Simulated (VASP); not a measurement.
# TeAs: equation of state with r2SCAN

Crystal: TeAs.

```
CELL_PARAMETERS angstrom
0.00000 2.95179 2.95179
2.95179 0.00000 2.95179
2.95179 2.95179 0.00000
ATOMIC_POSITIONS crystal
Te 0.50000 0.50000 0.50000
As 0.00000 0.00000 0.00000
```

The cell comes from a database or a generator and needn't be the stable form of this composition.

```json
{
  "Program": "VASP 6.6.1",
  "Task": "equation of state",
  "Functional": "r2SCAN",
  "Potentials or basis": "VASP PAW PBE potentials, release 64 (Te, As)",
  "Cutoff": "520 eV",
  "k mesh": "8 × 8 × 8",
  "Occupations": "fermi-dirac, width 0.05 eV",
  "Spin": "no spin polarisation"
}
```

```
Equilibrium volume                      : 25.73 Å³/atom
Bulk modulus                            : 68 GPa
Pressure derivative of the bulk modulus : 4.1 (rough: it moves with the points fitted)
```

Energy against volume, from the lowest point:
```csv
volume (Å³/atom),energy (meV/atom)
24.690,9.44
25.205,2.31
25.719,0.00
26.234,2.03
26.748,8.00
```

All runs of the series together: 2.7 min on 1 thread of Intel(R) Xeon(R) Platinum 8488C (Sapphire Rapids), on a shared host.

Caveat: the PAW data sets were made with another functional, which shifts forces and pressure a little. Spin-orbit coupling is left out, which matters for the levels of Te.
